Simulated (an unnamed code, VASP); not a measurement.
# Si2Ni in two plane-wave programs

One calculation is typed for both programs; each brings its own data sets. How far apart do they land? The cell is taken from a series of runs on this material, whose earlier steps may have relaxed, scaled, displaced or heated it; both programs get it as it stands.

Main program and level: unnamed code; plane waves, with VASP 6.6.1 beside it; PBEsol.

### Step 1. Set-up

It takes space group R-3m (No. 166, trigonal). Conventional cell: a = 3.849 Å, b = 3.849 Å, c = 9.265 Å, α = 90.00°, β = 90.00°, γ = 120.00°. Nearest to Si lie 4 Ni at 2.33 to 2.35 Å. Nearest to Ni lie 8 Si at 2.33 to 2.35 Å. Farther neighbours are not listed.

### Step 2. VASP: zone-centre phonons, PBEsol

Second derivatives magnify differences that forces hide, and they need a tight electronic threshold.

Lines of VASP's logs that name or quote its potential files are left out.

Contents of INCAR:

```
SYSTEM = Si2Ni
PREC = Accurate
ENCUT = 600
EDIFF = 1E-08
NELM = 120
ISMEAR = 1
SIGMA = 0.2
LREAL = .FALSE.
ALGO = Normal
GGA = PS
NBANDS = 15
LASPH = .TRUE.
LORBIT = 11
LWAVE = .FALSE.
LCHARG = .FALSE.
ISIF = 2
IBRION = 8
GGA_COMPAT = .FALSE.
KPAR = 2
```

Contents of POSCAR:

```
Si2Ni
1.0
   -0.0314411051      2.6903005296      2.6903005296
    2.6903005296     -0.0314411051      2.6903005296
    2.6903005296      2.6903005296     -0.0314411051
Si Ni
2 1
Direct
    0.2514170146      0.2514170146      0.2514170146
    0.7485829854      0.7485829854      0.7485829854
    0.0000000000      0.0000000000      0.0000000000
```

Contents of KPOINTS:

```
Automatic mesh
0
Gamma
16 16 16
0 0 0
```

The projector-augmented-wave data sets are Si and Ni (PBE family, release 64).

Launch:

```console
mpirun -np 2 vasp_std
```

Numbers of over 12 decimals in the logs are rounded to 6 here.

The program printed:

```text
[banner, memory and clock lines left out]
running    2 mpi-ranks, on    1 nodes
 distrk:  each k-point on    1 cores,    2 groups
 distr:  one band on    1 cores,    1 groups

 POSCAR found type information on POSCAR SiNi
 POSCAR found :  2 types and       3 ions
|                                                                             |
|               ----> ADVICE to this user running VASP <----                  |
|                                                                             |
|     You enforced a specific xc type in the INCAR file but a different       |
|     [... a line on the potential file left out ...]
|     I HOPE YOU KNOW WHAT YOU ARE DOING!                                     |
|                                                                             |

 LDA part: xc-table for (Slater+PW92), standard interpolation
 POSCAR, INCAR and KPOINTS ok, starting setup
 FFT: planning ... GRIDC
 FFT: planning ... GRID_SOFT
 FFT: planning ... GRID
 WAVECAR not read
 entering main loop
       N       E                     dE             d eps       ncg     rms          rms(c)
DAV:   1     0.708897396510E+02    0.70890E+02   -0.86025E+03 12574   0.138E+03
DAV:   2    -0.171643924253E+02   -0.88054E+02   -0.81092E+02 13329   0.241E+02
DAV:   3    -0.211754053781E+02   -0.40110E+01   -0.39230E+01 16469   0.553E+01
DAV:   4    -0.212444580019E+02   -0.69053E-01   -0.68910E-01 14618   0.678E+00
DAV:   5    -0.212462345255E+02   -0.17765E-02   -0.17764E-02 16893   0.117E+00    0.172E+01
DAV:   6    -0.263599100691E+02   -0.51137E+01   -0.48341E+01 13465   0.167E+02    0.260E+01
DAV:   7    -0.191397259669E+02    0.72202E+01   -0.14432E+01 15676   0.103E+02    0.411E+00
DAV:   8    -0.190247833202E+02    0.11494E+00   -0.20617E+00 18048   0.233E+01    0.268E+00
DAV:   9    -0.189777915639E+02    0.46992E-01   -0.29012E-01 15510   0.983E+00    0.706E-01
DAV:  10    -0.189748140835E+02    0.29775E-02   -0.10896E-02 17462   0.218E+00    0.307E-01
DAV:  11    -0.189746251261E+02    0.18896E-03   -0.11595E-03 19478   0.356E-01    0.594E-02
DAV:  12    -0.189746441737E+02   -0.19048E-04   -0.42177E-05 15236   0.659E-02    0.264E-02
DAV:  13    -0.189746385147E+02    0.56589E-05   -0.16403E-05 16583   0.102E-01    0.491E-03
DAV:  14    -0.189746385486E+02   -0.33819E-07   -0.15391E-06 14407   0.995E-03    0.233E-03
DAV:  15    -0.189746385868E+02   -0.38244E-07   -0.19261E-07 18157   0.918E-03    0.308E-04
DAV:  16    -0.189746385997E+02   -0.12929E-07   -0.22254E-08 11334   0.231E-03    0.372E-04
DAV:  17    -0.189746386078E+02   -0.81000E-08   -0.35132E-09  8285   0.121E-03
   1 F= -.18974639E+02 E0= -.18974469E+02  d E =-.508336E-03
 Linear response reoptimize wavefunctions to high precision
DAV:   1    -0.189746386149E+02   -0.71127E-08   -0.13361E-09  9484   0.310E-04
DAV:   2    -0.189746386150E+02   -0.30468E-10   -0.17580E-10  7515   0.155E-04
 Linear response DOF=           2
 Linear response progress:
  Degree of freedom:   1/  2
       N       E                     dE             d eps       ncg     rms          rms(c)
RMM:   1    -0.200763632112E-01   -0.20076E-01    0.29466E-02 82887   0.120E+00
RMM:   2    -0.175448925335E-01    0.25315E-02   -0.11978E-03 48901   0.522E-01    0.907E-02
RMM:   3    -0.176980898037E-01   -0.15320E-03   -0.42535E-04 55310   0.147E-01    0.497E-02
RMM:   4    -0.178417775882E-01   -0.14369E-03   -0.57515E-05 51417   0.580E-02    0.998E-03
RMM:   5    -0.178358953926E-01    0.58822E-05   -0.54561E-06 51418   0.271E-02    0.796E-03
RMM:   6    -0.178268654290E-01    0.90300E-05   -0.13892E-06 49354   0.135E-02    0.367E-03
RMM:   7    -0.178177441513E-01    0.91213E-05   -0.37853E-07 57889   0.535E-03    0.630E-04
RMM:   8    -0.178226797463E-01   -0.49356E-05   -0.36371E-08 56141   0.186E-03    0.432E-04
RMM:   9    -0.178207843053E-01    0.18954E-05   -0.33266E-09 57835   0.741E-04    0.606E-05
RMM:  10    -0.178206671641E-01    0.11714E-06    0.65033E-09 60014   0.196E-04    0.233E-05
RMM:  11    -0.178207176209E-01   -0.50457E-07    0.16938E-09 59241   0.571E-05    0.850E-06
RMM:  12    -0.178207429105E-01   -0.25290E-07    0.38060E-10 60421   0.207E-05    0.368E-06
RMM:  13    -0.178207281570E-01    0.14753E-07   -0.40057E-11 59540   0.917E-06    0.694E-07
RMM:  14    -0.178207307619E-01   -0.26048E-08    0.21345E-10 55752   0.455E-06    0.164E-07
 first order change of Fermi-energy  -0.33104E-02
 force on displaced ion       1 direction 1 :  -7.750  -0.241  -0.241
 Linear response progress:
  Degree of freedom:   2/  2
       N       E                     dE             d eps       ncg     rms          rms(c)
RMM:   1    -0.191946406451E+00   -0.19195E+00   -0.11155E-01 51950   0.254E+00
RMM:   2    -0.187961926105E+00    0.39845E-02   -0.24273E-03 46831   0.613E-01    0.201E-01
RMM:   3    -0.187793305940E+00    0.16862E-03   -0.32280E-04 52084   0.136E-01    0.119E-01
RMM:   4    -0.188390345971E+00   -0.59704E-03   -0.36873E-04 54923   0.134E-01    0.756E-03
RMM:   5    -0.188349017406E+00    0.41329E-04   -0.63583E-06 56668   0.249E-02    0.435E-03
RMM:   6    -0.188336647803E+00    0.12370E-04   -0.59426E-07 55545   0.719E-03    0.256E-03
RMM:   7    -0.188330836319E+00    0.58115E-05   -0.12330E-07 49396   0.459E-03    0.669E-04
RMM:   8    -0.188324106224E+00    0.67301E-05   -0.22317E-08 58631   0.121E-03    0.250E-04
RMM:   9    -0.188321966578E+00    0.21396E-05   -0.19838E-09 52248   0.462E-04    0.103E-04
RMM:  10    -0.188321688613E+00    0.27796E-06   -0.14278E-09 53825   0.249E-04    0.245E-05
RMM:  11    -0.188321546826E+00    0.14179E-06    0.34800E-10 60624   0.821E-05    0.563E-06
RMM:  12    -0.188321546590E+00    0.23603E-09   -0.77051E-10 59841   0.260E-05    0.463E-06
 first order change of Fermi-energy   0.17097E-03
 force on displaced ion       3 direction 1 :  -9.697  -0.342  -0.342
 Linear response finished
```

From OUTCAR (step 2):

```text
ion  position               nearest neighbor table
   1  0.251  0.251  0.251-   3 2.33   3 2.35   3 2.35   3 2.35   2 2.69   2 2.69   2 2.69   2 2.72
                             2 2.72   2 2.72
   2  0.749  0.749  0.749-   3 2.33   3 2.35   3 2.35   3 2.35   1 2.69   1 2.69   1 2.69   1 2.72
                             1 2.72   1 2.72
   3  0.000  0.000  0.000-   1 2.33   2 2.33   2 2.35   2 2.35   1 2.35   1 2.35   2 2.35   1 2.35

  LATTYP: Found a trigonal (rhomboedric) cell.
 ALAT       =     3.8047894058
 COS(alpha) =     0.4882798173

 Subroutine GETGRP returns: Found 12 space group operations
 (whereof 12 operations were pure point group operations)

The static configuration has the point symmetry D_3d.

 Found    417 irreducible k-points:

   k-points           NKPTS =    417   k-points in BZ     NKDIM =    417   number of bands    NBANDS=     15

   dimension x,y,z NGX =    30 NGY =   30 NGZ =   30
   dimension x,y,z NGXF=    60 NGYF=   60 NGZF=   60

   ENCUT  =  600.0 eV  44.10 Ry    6.64 a.u.   7.60  7.60  7.60*2*pi/ulx,y,z

   NELECT =      18.0000    total number of electrons

 k-points in reciprocal lattice and weights: Automatic mesh
   0.00000000  0.00000000  0.00000000       0.000
   0.06250000 -0.00000000 -0.00000000       0.001
   0.12500000 -0.00000000 -0.00000000       0.001
   0.18750000  0.00000000 -0.00000000       0.001
   0.25000000 -0.00000000 -0.00000000       0.001
   0.31250000  0.00000000  0.00000000       0.001
   0.37500000  0.00000000 -0.00000000       0.001
   0.43750000  0.00000000 -0.00000000       0.001
   0.50000000 -0.00000000 -0.00000000       0.001
[...]
-0.43750000  0.50000000  0.43750000       0.001
   0.50000000  0.50000000  0.50000000       0.000

 average (electrostatic) potential at core
       1 -79.6898       2 -79.6898       3 -82.1629

  Total       -0.4309965     -0.4309965     -0.4309965      0.2315214      0.2315214      0.2315214
  in kB      -17.4262918    -17.4262918    -17.4262918      9.3610012      9.3610012      9.3610012
  external PRESSURE =     -17.4262918 kB  Pullay stress =       0.0000000 kB

  energy-cutoff  :      600.00
  volume of cell :       39.63
      direct lattice vectors                 reciprocal lattice vectors
    -0.031441105  2.690300530  2.690300530    -0.182626121  0.184785681  0.184785681
     2.690300530 -0.031441105  2.690300530     0.184785681 -0.182626121  0.184785681
     2.690300530  2.690300530 -0.031441105     0.184785681  0.184785681 -0.182626121

 POSITION                                       TOTAL-FORCE (eV/Angst)
 -----------------------------------------------------------------------------------
      1.34487      1.34487      1.34487         0.001288      0.001288      0.001288
      4.00429      4.00429      4.00429        -0.001288     -0.001288     -0.001288
      0.00000      0.00000      0.00000        -0.000000      0.000000      0.000000
 -----------------------------------------------------------------------------------
    total drift:                                0.000000     -0.000000     -0.000000

 Eigenvectors and eigenvalues of the dynamical matrix
 ----------------------------------------------------

   1 f  =    9.899378 THz    62.199627 2PiTHz  330.207711 cm-1    40.940520 meV
             X         Y         Z           dx          dy          dz
      1.344870  1.344870  1.344870     0.408248    0.408248    0.408248
      4.004290  4.004290  4.004290    -0.408248   -0.408248   -0.408248
      0.000000  0.000000  0.000000     0.000000   -0.000000    0.000000

   2 f  =    9.480809 THz    59.569679 2PiTHz  316.245744 cm-1    39.209457 meV
             X         Y         Z           dx          dy          dz
      1.344870  1.344870  1.344870     0.500000   -0.500000    0.000000
      4.004290  4.004290  4.004290    -0.500000    0.500000   -0.000000
      0.000000  0.000000  0.000000     0.000000   -0.000000    0.000000

   3 f  =    9.480809 THz    59.569679 2PiTHz  316.245744 cm-1    39.209457 meV
             X         Y         Z           dx          dy          dz
      1.344870  1.344870  1.344870    -0.288675   -0.288675    0.577350
      4.004290  4.004290  4.004290     0.288675    0.288675   -0.577350
      0.000000  0.000000  0.000000    -0.000000    0.000000    0.000000

   4 f  =    9.406674 THz    59.103875 2PiTHz  313.772865 cm-1    38.902860 meV
             X         Y         Z           dx          dy          dz
      1.344870  1.344870  1.344870    -0.291973   -0.291973   -0.291973
      4.004290  4.004290  4.004290    -0.291973   -0.291973   -0.291973
      0.000000  0.000000  0.000000     0.403530    0.403530    0.403530

   5 f  =    8.931040 THz    56.115376 2PiTHz  297.907412 cm-1    36.935795 meV
             X         Y         Z           dx          dy          dz
      1.344870  1.344870  1.344870    -0.206471   -0.206471    0.412943
      4.004290  4.004290  4.004290    -0.206471   -0.206471    0.412943
      0.000000  0.000000  0.000000     0.285317    0.285317   -0.570634

   6 f  =    8.931040 THz    56.115376 2PiTHz  297.907412 cm-1    36.935795 meV
             X         Y         Z           dx          dy          dz
      1.344870  1.344870  1.344870     0.357619   -0.357619   -0.000000
      4.004290  4.004290  4.004290     0.357619   -0.357619    0.000000
      0.000000  0.000000  0.000000    -0.494184    0.494184    0.000000

   7 f/i=    0.004889 THz     0.030719 2PiTHz    0.163084 cm-1     0.020220 meV
             X         Y         Z           dx          dy          dz
      1.344870  1.344870  1.344870    -0.285339   -0.285339   -0.285339
      4.004290  4.004290  4.004290    -0.285339   -0.285339   -0.285339
      0.000000  0.000000  0.000000    -0.412912   -0.412912   -0.412912

   8 f/i=    0.005313 THz     0.033381 2PiTHz    0.177215 cm-1     0.021972 meV
             X         Y         Z           dx          dy          dz
      1.344870  1.344870  1.344870     0.196161    0.207287   -0.403448
      4.004290  4.004290  4.004290     0.196161    0.207287   -0.403448
      0.000000  0.000000  0.000000     0.283906    0.300009   -0.583915

   9 f/i=    0.005313 THz     0.033381 2PiTHz    0.177215 cm-1     0.021972 meV
             X         Y         Z           dx          dy          dz
      1.344870  1.344870  1.344870    -0.352608    0.346185    0.006424
      4.004290  4.004290  4.004290    -0.352608    0.346185    0.006424
      0.000000  0.000000  0.000000    -0.510334    0.501037    0.009297

 ELASTIC MODULI CONTR FROM IONIC RELAXATION (kBar)
 Direction    XX          YY          ZZ          XY          YZ          ZX
 --------------------------------------------------------------------------------
 XX          -0.2583      0.0401      0.0401     -6.2657      4.2581     -6.1487
 YY           0.0401     -0.2583      0.0401     -6.1487     -6.2657      4.2581
 ZZ           0.0401      0.0401     -0.2583      4.2581     -6.1487     -6.2657
 XY          -6.2657     -6.1487      4.2581   -369.2600     -2.1683     -2.1683
 YZ           4.2581     -6.2657     -6.1487     -2.1683   -369.2600     -2.1683
 ZX          -6.1487      4.2581     -6.2657     -2.1683     -2.1683   -369.2600
 --------------------------------------------------------------------------------
```

This run has no spin polarisation, so a moment on Ni, if there is one, isn't seen.

[end of part 1 of 2]

[Lines on the potential files, build, host, timing and source positions are cut from VASP's logs without a mark.]

[Logs are printed without paths, hosts, clocks, repeated set-up lines and the standing remarks that a program may print on its own settings, such as how far it seeks lower states.]

[Hosts, paths, dates, database ids (printed as entryN), source tags and the programs' standing remarks are cut or masked in the printed files.]

[VASP runs that did not converge can be left out without a line of their own.]
